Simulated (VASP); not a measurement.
# Band gap of Sr2TaGaO6: cutoff, mesh and cell

Aim: test what besides the functional moves the gap of Sr2TaGaO6. The starting structure is a measured crystal structure from the Crystallography Open Database. The atoms were first relaxed with LDA in that cell, in a run that isn't shown, and the relaxed structure is the one below.

Method: Kohn-Sham DFT with plane waves and PAW; LDA, in VASP 6.6.1.

### Step 1. The starting structure

Symmetry: I4/m, No. 87, tetragonal system. The conventional cell has a = 5.575 Å, b = 5.575 Å, c = 7.895 Å, α = 90.00°, β = 90.00°, γ = 90.00°. Nearest to Ta lie 6 O at 1.98 Å. Nearest to Sr lie 12 O at 2.62 to 2.97 Å. Nearest to Ga lie 6 O at 1.97 to 1.99 Å. Nearest to O lie 1 Ta at 1.98 Å and 1 Ga at 1.99 Å and 4 Sr at 2.62 to 2.97 Å. Nearest to O lie 1 Ga at 1.97 Å and 1 Ta at 1.98 Å and 4 Sr at 2.79 Å. Farther neighbours and most contacts between anions are not listed.

### Step 2. Reference bands

INCAR

```
SYSTEM = Sr2TaGaO6
PREC = Accurate
ENCUT = 460
EDIFF = 1E-06
NELM = 100
ISMEAR = 0
SIGMA = 0.03
LREAL = .FALSE.
ALGO = Normal
GGA = CA
NBANDS = 64
LASPH = .TRUE.
LORBIT = 11
LWAVE = .FALSE.
LCHARG = .FALSE.
KPAR = 16
```

POSCAR

```
Sr2TaGaO6
1.0
   -2.7876950000      2.7876950000      3.9474500000
    2.7876950000     -2.7876950000      3.9474500000
    2.7876950000      2.7876950000     -3.9474500000
Ta Sr Ga O
1 2 1 6
Direct
    0.5000000000      0.5000000000      0.0000000000
    0.2500000000      0.7500000000      0.5000000000
    0.7500000000      0.2500000000      0.5000000000
    0.0000000000      0.0000000000      0.0000000000
    0.7174355653      0.2185967443      0.9360323096
    0.7814032557      0.7174355653      0.4988388209
    0.2825644347      0.7814032557      0.0639676904
    0.2185967443      0.2825644347      0.5011611791
    0.7503241146      0.7503241146      0.0000000000
    0.2496758854      0.2496758854      0.0000000000
```

KPOINTS

```
Automatic mesh
0
Gamma
6 6 6
0 0 0
```

KPOINTS_OPT

```
Line mode
8
Line-mode
Reciprocal
  0.00000000   0.00000000   0.00000000 GAMMA
  0.00000000   0.00000000   0.50000000 X

  0.00000000   0.00000000   0.50000000 X
 -0.24936026   0.24936026   0.50000000 Y

 -0.24936026   0.24936026   0.50000000 Y
 -0.37468013   0.37468013   0.37468013 S

 -0.37468013   0.37468013   0.37468013 S
  0.00000000   0.00000000   0.00000000 GAMMA

  0.00000000   0.00000000   0.00000000 GAMMA
  0.50000000   0.50000000  -0.50000000 Z

  0.50000000   0.50000000  -0.50000000 Z
  0.37468013   0.62531987  -0.37468013 S1

  0.37468013   0.62531987  -0.37468013 S1
  0.00000000   0.50000000   0.00000000 N

  0.00000000   0.50000000   0.00000000 N
  0.25000000   0.25000000   0.25000000 P

  0.25000000   0.25000000   0.25000000 P
  0.50000000   0.50000000  -0.24936026 Y1

  0.50000000   0.50000000  -0.24936026 Y1
  0.50000000   0.50000000  -0.50000000 Z

  0.00000000   0.00000000   0.50000000 X
  0.25000000   0.25000000   0.25000000 P
```

The projector-augmented-wave data sets are Ta_pv, Sr_sv, Ga_d and O (LDA family, release 64).

On the command line:

```sh
mpirun -np 16 vasp_std
```

Output:

```text
[banner, memory and clock lines left out]
running   16 mpi-ranks, on    1 nodes
 distrk:  each k-point on    1 cores,   16 groups
 distr:  one band on    1 cores,    1 groups

 POSCAR found type information on POSCAR TaSrGaO
 POSCAR found :  4 types and      10 ions
|                                                                             |
|           W    W    AA    RRRRR   N    N  II  N    N   GGGG   !!!           |
|           W    W   A  A   R    R  NN   N  II  NN   N  G    G  !!!           |
|           W    W  A    A  R    R  N N  N  II  N N  N  G       !!!           |
|           W WW W  AAAAAA  RRRRR   N  N N  II  N  N N  G  GGG   !            |
|           WW  WW  A    A  R   R   N   NN  II  N   NN  G    G                |
|           W    W  A    A  R    R  N    N  II  N    N   GGGG   !!!           |
|                                                                             |
|     For optimal performance we recommend to set                             |
|       NCORE = 2 up to number-of-cores-per-socket                            |
|     NCORE specifies how many cores store one orbital (NPAR=cpu/NCORE).      |
|     This setting can greatly improve the performance of VASP for DFT.       |
|     The default, NCORE=1 might be grossly inefficient on modern             |
|     multi-core architectures or massively parallel machines. Do your        |
|     Unfortunately you need to use the default for GW and RPA                |
|     calculations (for HF NCORE is supported but not extensively tested      |
|     yet).                                                                   |
|                                                                             |

 LDA part: xc-table for (Slater(with rela. corr.)+CA(PZ))
 , standard interpolation
 POSCAR, INCAR and KPOINTS ok, starting setup
 FFT: planning ... GRIDC
 FFT: planning ... GRID_SOFT
 FFT: planning ... GRID
 WAVECAR not read
 entering main loop
       N       E                     dE             d eps       ncg     rms          rms(c)
DAV:   1     0.737449657293E+03    0.73745E+03   -0.35633E+04  5352   0.144E+03
DAV:   2     0.579117461340E+01   -0.73166E+03   -0.65791E+03  5080   0.444E+02
DAV:   3    -0.908255170570E+02   -0.96617E+02   -0.94533E+02  5688   0.134E+02
DAV:   4    -0.956497693602E+02   -0.48243E+01   -0.47856E+01  6376   0.285E+01
DAV:   5    -0.958026483531E+02   -0.15288E+00   -0.15268E+00  6600   0.423E+00    0.422E+01
DAV:   6    -0.841015484014E+02    0.11701E+02   -0.29569E+01  6272   0.362E+01    0.242E+01
DAV:   7    -0.837675788024E+02    0.33397E+00   -0.23676E+00  5240   0.731E+00    0.147E+01
DAV:   8    -0.836001934382E+02    0.16739E+00   -0.55870E-01  6184   0.408E+00    0.231E+00
DAV:   9    -0.835849450603E+02    0.15248E-01   -0.48745E-02  6136   0.113E+00    0.479E-01
DAV:  10    -0.835836473218E+02    0.12977E-02   -0.83310E-03  6696   0.408E-01    0.157E-01
DAV:  11    -0.835836602743E+02   -0.12953E-04   -0.70143E-04  6840   0.154E-01    0.554E-02
DAV:  12    -0.835836690903E+02   -0.88160E-05   -0.74654E-05  6400   0.417E-02    0.270E-02
DAV:  13    -0.835836652265E+02    0.38638E-05   -0.15205E-05  5672   0.198E-02    0.785E-03
DAV:  14    -0.835836649071E+02    0.31937E-06   -0.23049E-06  4824   0.806E-03
   1 F= -.83583665E+02 E0= -.83583665E+02  d E =-.212076E-35
 Start KPOINTS_OPT (optional k-point list driver)
k-point batch [1-36\88]
       N       E                     dE             ncg
DAV:   1     0.481442153372E+04   -0.44353E+05     5320
DAV:   2    -0.208558473622E+05   -0.25670E+05     4992
DAV:   3    -0.242523435812E+05   -0.33965E+04     5784
DAV:   4    -0.244311823684E+05   -0.17884E+03     6352
DAV:   5    -0.244367343893E+05   -0.55520E+01     6712
DAV:   6    -0.244368104818E+05   -0.76092E-01     6016
DAV:   7    -0.244368118545E+05   -0.13727E-02     6784
DAV:   8    -0.244368118768E+05   -0.22290E-04     5328
DAV:   9    -0.244368118771E+05   -0.31488E-06     4296
[...]
k-point batch [73-88\88]
       N       E                     dE             ncg
DAV:   1     0.401638043283E+05   -0.29918E+05     2448
DAV:   2     0.288082502607E+05   -0.11356E+05     2224
DAV:   3     0.272598452662E+05   -0.15484E+04     2584
DAV:   4     0.271719331612E+05   -0.87912E+02     2984
DAV:   5     0.271694320595E+05   -0.25011E+01     2840
DAV:   6     0.271693669584E+05   -0.65101E-01     2928
DAV:   7     0.271693661394E+05   -0.81900E-03     2848
DAV:   8     0.271693661268E+05   -0.12520E-04     2600
DAV:   9     0.271693661266E+05   -0.28632E-06     1920
```

The job ended after 45 s (16 MPI ranks of Intel Xeon 6975P-C (Granite Rapids), shared host; peak memory 7.9 GiB).

Lines that name or quote the potential files are left out of all logs, and their timing lines are given in words.

OUTCAR, selected parts (step 2):

```text
ion  position               nearest neighbor table
   1  0.500  0.500  0.000-   9 1.98  10 1.98   6 1.98   8 1.98   7 1.98   5 1.98   2 3.42   3 3.42
                             2 3.42   3 3.42   2 3.42   3 3.42   2 3.42   3 3.42
   2  0.250  0.750  0.500-   6 2.62   7 2.62   5 2.62   8 2.62   9 2.79  10 2.79   9 2.79  10 2.79
                             8 2.97   5 2.97   7 2.97   6 2.97   4 3.42   4 3.42   1 3.42   1 3.42
   3  0.750  0.250  0.500-   8 2.62   5 2.62   7 2.62   6 2.62   9 2.79  10 2.79   9 2.79  10 2.79
                             6 2.97   7 2.97   5 2.97   8 2.97   1 3.42   1 3.42   4 3.42   4 3.42
   4  0.000  0.000  0.000-   9 1.97  10 1.97   5 1.99   7 1.99   8 1.99   6 1.99   3 3.42   2 3.42
                             3 3.42   2 3.42   3 3.42   2 3.42   3 3.42   2 3.42
   5  0.717  0.219  0.936-   1 1.98   4 1.99   3 2.62   2 2.62   2 2.97   3 2.97
   6  0.781  0.717  0.499-   1 1.98   4 1.99   2 2.62   3 2.62   3 2.97   2 2.97
   7  0.283  0.781  0.064-   1 1.98   4 1.99   2 2.62   3 2.62   3 2.97   2 2.97
   8  0.219  0.283  0.501-   1 1.98   4 1.99   3 2.62   2 2.62   2 2.97   3 2.97
   9  0.750  0.750  0.000-   4 1.97   1 1.98   3 2.79   2 2.79   3 2.79   2 2.79
  10  0.250  0.250  0.000-   4 1.97   1 1.98   3 2.79   2 2.79   2 2.79   3 2.79

  LATTYP: Found a body centered tetragonal cell.
 ALAT       =     5.5753900000
 C/A-ratio  =     1.4160265022

 Subroutine GETGRP returns: Found  8 space group operations
 (whereof  8 operations were pure point group operations)

The static configuration has the point symmetry C_4h.

 Found     36 irreducible k-points:

   k-points           NKPTS =     36   k-points in BZ     NKDIM =     36   number of bands    NBANDS=     64

   dimension x,y,z NGX =    40 NGY =   40 NGZ =   40
   dimension x,y,z NGXF=    80 NGYF=   80 NGZF=   80

   ENCUT  =  460.0 eV  33.81 Ry    5.81 a.u.   9.76  9.76  9.76*2*pi/ulx,y,z

   NELECT =      80.0000    total number of electrons

 k-points in reciprocal lattice and weights: Automatic mesh
   0.00000000  0.00000000  0.00000000       0.005
   0.16666667  0.00000000  0.00000000       0.037
   0.33333333  0.00000000 -0.00000000       0.037
   0.50000000  0.00000000  0.00000000       0.019
   0.16666667  0.16666667  0.00000000       0.037
   0.33333333  0.16666667 -0.00000000       0.037
  -0.16666667 -0.33333333  0.00000000       0.037
   0.50000000  0.16666667 -0.00000000       0.037
  -0.16666667  0.50000000  0.00000000       0.037
[...]
-0.33333333 -0.33333333  0.33333333       0.009
   0.50000000  0.50000000  0.50000000       0.005

 average (electrostatic) potential at core
       1 -39.5836       2 -35.1462       3 -35.1462       4 -66.2195       5 -71.4360
       6 -71.4360       7 -71.4360       8 -71.4360       9 -71.5134      10 -71.5134

 E-fermi :   3.1324

 k-point     1 :       0.0000    0.0000    0.0000
  band No.  band energies     occupation
    ...
     36       2.3899      2.00000
     37       2.3899      2.00000
     38       2.6051      2.00000
     39       2.8706      2.00000
     40       2.8706      2.00000
     41       6.8995      0.00000
     42       6.8995      0.00000
     43       6.9922      0.00000
     44       7.9693      0.00000
     45       8.2189      0.00000
    ...

 k-point     2 :       0.1667    0.0000    0.0000
  band No.  band energies     occupation
    ...
     36       2.3623      2.00000
     37       2.4022      2.00000
     38       2.5778      2.00000
     39       2.7101      2.00000
     40       2.7733      2.00000
     41       7.0140      0.00000
     42       7.0379      0.00000
     43       7.1106      0.00000
     44       8.4299      0.00000
     45       8.5549      0.00000
    ...

 k-point     3 :       0.3333    0.0000   -0.0000
  band No.  band energies     occupation
    ...
     36       2.2803      2.00000
     37       2.3761      2.00000
     38       2.4474      2.00000
     39       2.4692      2.00000
     40       2.5527      2.00000
     41       7.1679      0.00000
     42       7.2295      0.00000
     43       7.3179      0.00000
     44       9.3493      0.00000
     45       9.4209      0.00000
    ...

  Total       -5.0672530     -5.0672530     -4.0692391     -0.0000000      0.0000000      0.0000000
  in kB      -66.1631275    -66.1631275    -53.1320588     -0.0000000      0.0000000      0.0000000
  external PRESSURE =     -61.8194379 kB  Pullay stress =       0.0000000 kB

  energy-cutoff  :      460.00
  volume of cell :      122.71
      direct lattice vectors                 reciprocal lattice vectors
    -2.787695000  2.787695000  3.947450000     0.000000000  0.179359650  0.126664049
     2.787695000 -2.787695000  3.947450000     0.179359650  0.000000000  0.126664049
     2.787695000  2.787695000 -3.947450000     0.179359650  0.179359650  0.000000000

 POSITION                                       TOTAL-FORCE (eV/Angst)
 -----------------------------------------------------------------------------------
      0.00000      0.00000      3.94745         0.000000     -0.000000      0.000000
      2.78770     -0.00000      1.97372         0.000000     -0.000000     -0.000000
     -0.00000      2.78770      1.97372        -0.000000     -0.000000      0.000000
      0.00000      0.00000      0.00000         0.000000     -0.000000     -0.000000
      1.21876      3.99998      0.00000         0.000540     -0.000421      0.000000
      1.21229      1.56893      3.94745        -0.000421     -0.000540      0.000000
      1.56893     -1.21229      3.94745        -0.000540      0.000421      0.000000
      1.57541      1.21876     -0.00000         0.000421      0.000540     -0.000000
      0.00000      0.00000      5.92373        -0.000000     -0.000000     -0.004728
      0.00000      0.00000      1.97117         0.000000     -0.000000      0.004728
 -----------------------------------------------------------------------------------
    total drift:                               -0.000000     -0.000000      0.000000

  FREE ENERGIE OF THE ION-ELECTRON SYSTEM (eV)
  ---------------------------------------------------
  free  energy   TOTEN  =       -83.5836649071 eV

  energy  without entropy=      -83.5836649071  energy(sigma->0) =      -83.58366491

 total charge
# of ion       s       p       d       tot
------------------------------------------
    1        0.361   6.379   2.171   8.912
    2        2.000   5.782   0.215   7.996
    3        2.000   5.782   0.215   7.996
    4        0.651   0.741  10.273  11.666
    5        1.554   3.489   0.000   5.043
    6        1.554   3.489   0.000   5.043
    7        1.554   3.489   0.000   5.043
    8        1.554   3.489   0.000   5.043
    9        1.554   3.489   0.000   5.043
   10        1.554   3.489   0.000   5.043
--------------------------------------------------
tot         14.336  39.616  12.875  66.827

[... 3 further parts left out ...]
```

Spin-orbit coupling is off here; with elements this heavy it can split and shift levels by tenths of an eV. At this level the cell is under a tension of 6.2 GPa, so at these settings it is away from equilibrium.

The reference gap is 4.025 eV.

### Step 3. Bands with cell and atoms relaxed by LDA

Against step 2 the input has another starting structure. The cell comes from a relaxation at this level, not shown (118.92 Å³).

INCAR is that of step 2.

POSCAR

```
Sr2TaGaO6
1.0
   -2.7483095396      2.7483095410      3.9359470222
    2.7483095396     -2.7483095410      3.9359470222
    2.7483095410      2.7483095396     -3.9359470222
Ta Sr Ga O
1 2 1 6
Direct
    0.5000000000      0.5000000000      0.0000000000
    0.2500000000      0.7500000000      0.5000000000
    0.7500000000      0.2500000000      0.5000000000
    0.0000000000      0.0000000000      0.0000000000
    0.7147135916      0.2136823159      0.9283959074
    0.7863176841      0.7147135916      0.5010312756
    0.2852864084      0.7863176841      0.0716040926
    0.2136823159      0.2852864084      0.4989687244
    0.7501717518      0.7501717518      0.0000000000
    0.2498282482      0.2498282482      0.0000000000
```

KPOINTS is that of step 2.

KPOINTS_OPT

```
Line mode
8
Line-mode
Reciprocal
  0.00000000   0.00000000   0.00000000 GAMMA
  0.00000000   0.00000000   0.50000000 X

  0.00000000   0.00000000   0.50000000 X
 -0.24378266   0.24378266   0.50000000 Y

 -0.24378266   0.24378266   0.50000000 Y
 -0.37189133   0.37189133   0.37189133 S

 -0.37189133   0.37189133   0.37189133 S
  0.00000000   0.00000000   0.00000000 GAMMA

  0.00000000   0.00000000   0.00000000 GAMMA
  0.50000000   0.50000000  -0.50000000 Z

  0.50000000   0.50000000  -0.50000000 Z
  0.37189133   0.62810867  -0.37189133 S1

  0.37189133   0.62810867  -0.37189133 S1
  0.00000000   0.50000000   0.00000000 N

  0.00000000   0.50000000   0.00000000 N
  0.25000000   0.25000000   0.25000000 P

  0.25000000   0.25000000   0.25000000 P
  0.50000000   0.50000000  -0.24378266 Y1

  0.50000000   0.50000000  -0.24378266 Y1
  0.50000000   0.50000000  -0.50000000 Z

  0.00000000   0.00000000   0.50000000 X
  0.25000000   0.25000000   0.25000000 P
```

On the command line:

```sh
mpirun -np 16 vasp_std
```

Output:

```text
[banner, memory and clock lines left out]
running   16 mpi-ranks, on    1 nodes
[...]
[... a notice as in an earlier step ...]

 LDA part: xc-table for (Slater(with rela. corr.)+CA(PZ))
 , standard interpolation
 POSCAR, INCAR and KPOINTS ok, starting setup
[...]
entering main loop
       N       E                     dE             d eps       ncg     rms          rms(c)
DAV:   1     0.733999764902E+03    0.73400E+03   -0.35700E+04  5456   0.145E+03
DAV:   2     0.489432245413E+01   -0.72911E+03   -0.65371E+03  5104   0.448E+02
DAV:   3    -0.905959469320E+02   -0.95490E+02   -0.93414E+02  5648   0.133E+02
DAV:   4    -0.957082199377E+02   -0.51123E+01   -0.50712E+01  6464   0.288E+01
[...]
DAV:  12    -0.836503456371E+02   -0.63362E-05   -0.57301E-05  6208   0.410E-02    0.282E-02
DAV:  13    -0.836503426212E+02    0.30159E-05   -0.10091E-05  5728   0.171E-02    0.113E-02
DAV:  14    -0.836503420267E+02    0.59446E-06   -0.41331E-06  5472   0.104E-02
   1 F= -.83650342E+02 E0= -.83650342E+02  d E =-.506360E-31
 Start KPOINTS_OPT (optional k-point list driver)
k-point batch [1-36\88]
       N       E                     dE             ncg
DAV:   1     0.533478785945E+04   -0.44441E+05     5360
DAV:   2    -0.201801388717E+05   -0.25515E+05     4976
DAV:   3    -0.235657600622E+05   -0.33856E+04     5840
DAV:   4    -0.237329832435E+05   -0.16722E+03     6312
DAV:   5    -0.237385893474E+05   -0.56061E+01     6656
DAV:   6    -0.237386845458E+05   -0.95198E-01     6128
DAV:   7    -0.237386860432E+05   -0.14974E-02     6672
DAV:   8    -0.237386860709E+05   -0.27731E-04     5456
DAV:   9    -0.237386860714E+05   -0.44125E-06     4160
[...]
k-point batch [73-88\88]
       N       E                     dE             ncg
DAV:   1     0.409760938502E+05   -0.29789E+05     2416
DAV:   2     0.295436384696E+05   -0.11432E+05     2232
DAV:   4     0.279229325143E+05   -0.85068E+02     2992
DAV:   5     0.279207747803E+05   -0.21577E+01     2848
DAV:   6     0.279207351235E+05   -0.39657E-01     2896
DAV:   7     0.279207344081E+05   -0.71535E-03     2848
DAV:   8     0.279207343988E+05   -0.93239E-05     2560
DAV:   9     0.279207343986E+05   -0.16415E-06     1840
```

The job ended after 45 s (16 MPI ranks; peak memory 7.9 GiB; 9.4 min of CPU time).

Parts of OUTCAR (step 3):

```text
  Total       -0.5558289     -0.5558289     -0.5372262     -0.0000000      0.0000000      0.0000000
  in kB       -7.4887821     -7.4887821     -7.2381445     -0.0000005      0.0000000      0.0000000
  external PRESSURE =      -7.4052362 kB  Pullay stress =       0.0000000 kB

 POSITION                                       TOTAL-FORCE (eV/Angst)
 -----------------------------------------------------------------------------------
      0.00000      0.00000      3.93595        -0.000000     -0.000000     -0.000000
      2.74831     -0.00000      1.96797        -0.000000     -0.000000     -0.000000
      0.00000      2.74831      1.96797        -0.000000     -0.000000      0.000000
      0.00000      0.00000      0.00000        -0.000000     -0.000000     -0.000000
      1.17453      3.92851      0.00000        -0.002851      0.003992     -0.000000
      1.18020      1.57378      3.93595         0.003992      0.002851      0.000000
      1.57378     -1.18020      3.93595         0.002851     -0.003992     -0.000000
      1.56811      1.17453     -0.00000        -0.003992     -0.002851     -0.000000
      0.00000      0.00000      5.90527        -0.000000     -0.000000     -0.001467
      0.00000      0.00000      1.96662        -0.000000     -0.000000      0.001467
 -----------------------------------------------------------------------------------
    total drift:                                0.000000      0.000000      0.000000

  FREE ENERGIE OF THE ION-ELECTRON SYSTEM (eV)
  ---------------------------------------------------
  free  energy   TOTEN  =       -83.6503420267 eV

  energy  without entropy=      -83.6503420267  energy(sigma->0) =      -83.65034203

[... 1 part as in an earlier step ...]

[... 2 further parts left out ...]
[key lines of the parts left out:]
E-fermi :   3.3096
```

The log as kept lacks single lines of electronic cycles.

With cell and atoms relaxed by LDA the gap is 4.116 eV, +0.091 eV from the reference.

(Continued in part 2 of 2.)

[Lines on the potential files, build, host, timing and source positions are cut from VASP's logs without a mark.]

[Logs are printed without paths, hosts, clocks, repeated set-up lines and the standing remarks that a program may print on its own settings, such as how far it seeks lower states.]

[Hosts, paths, dates, database ids (printed as entryN), source tags and the programs' standing remarks are cut or masked in the printed files.]
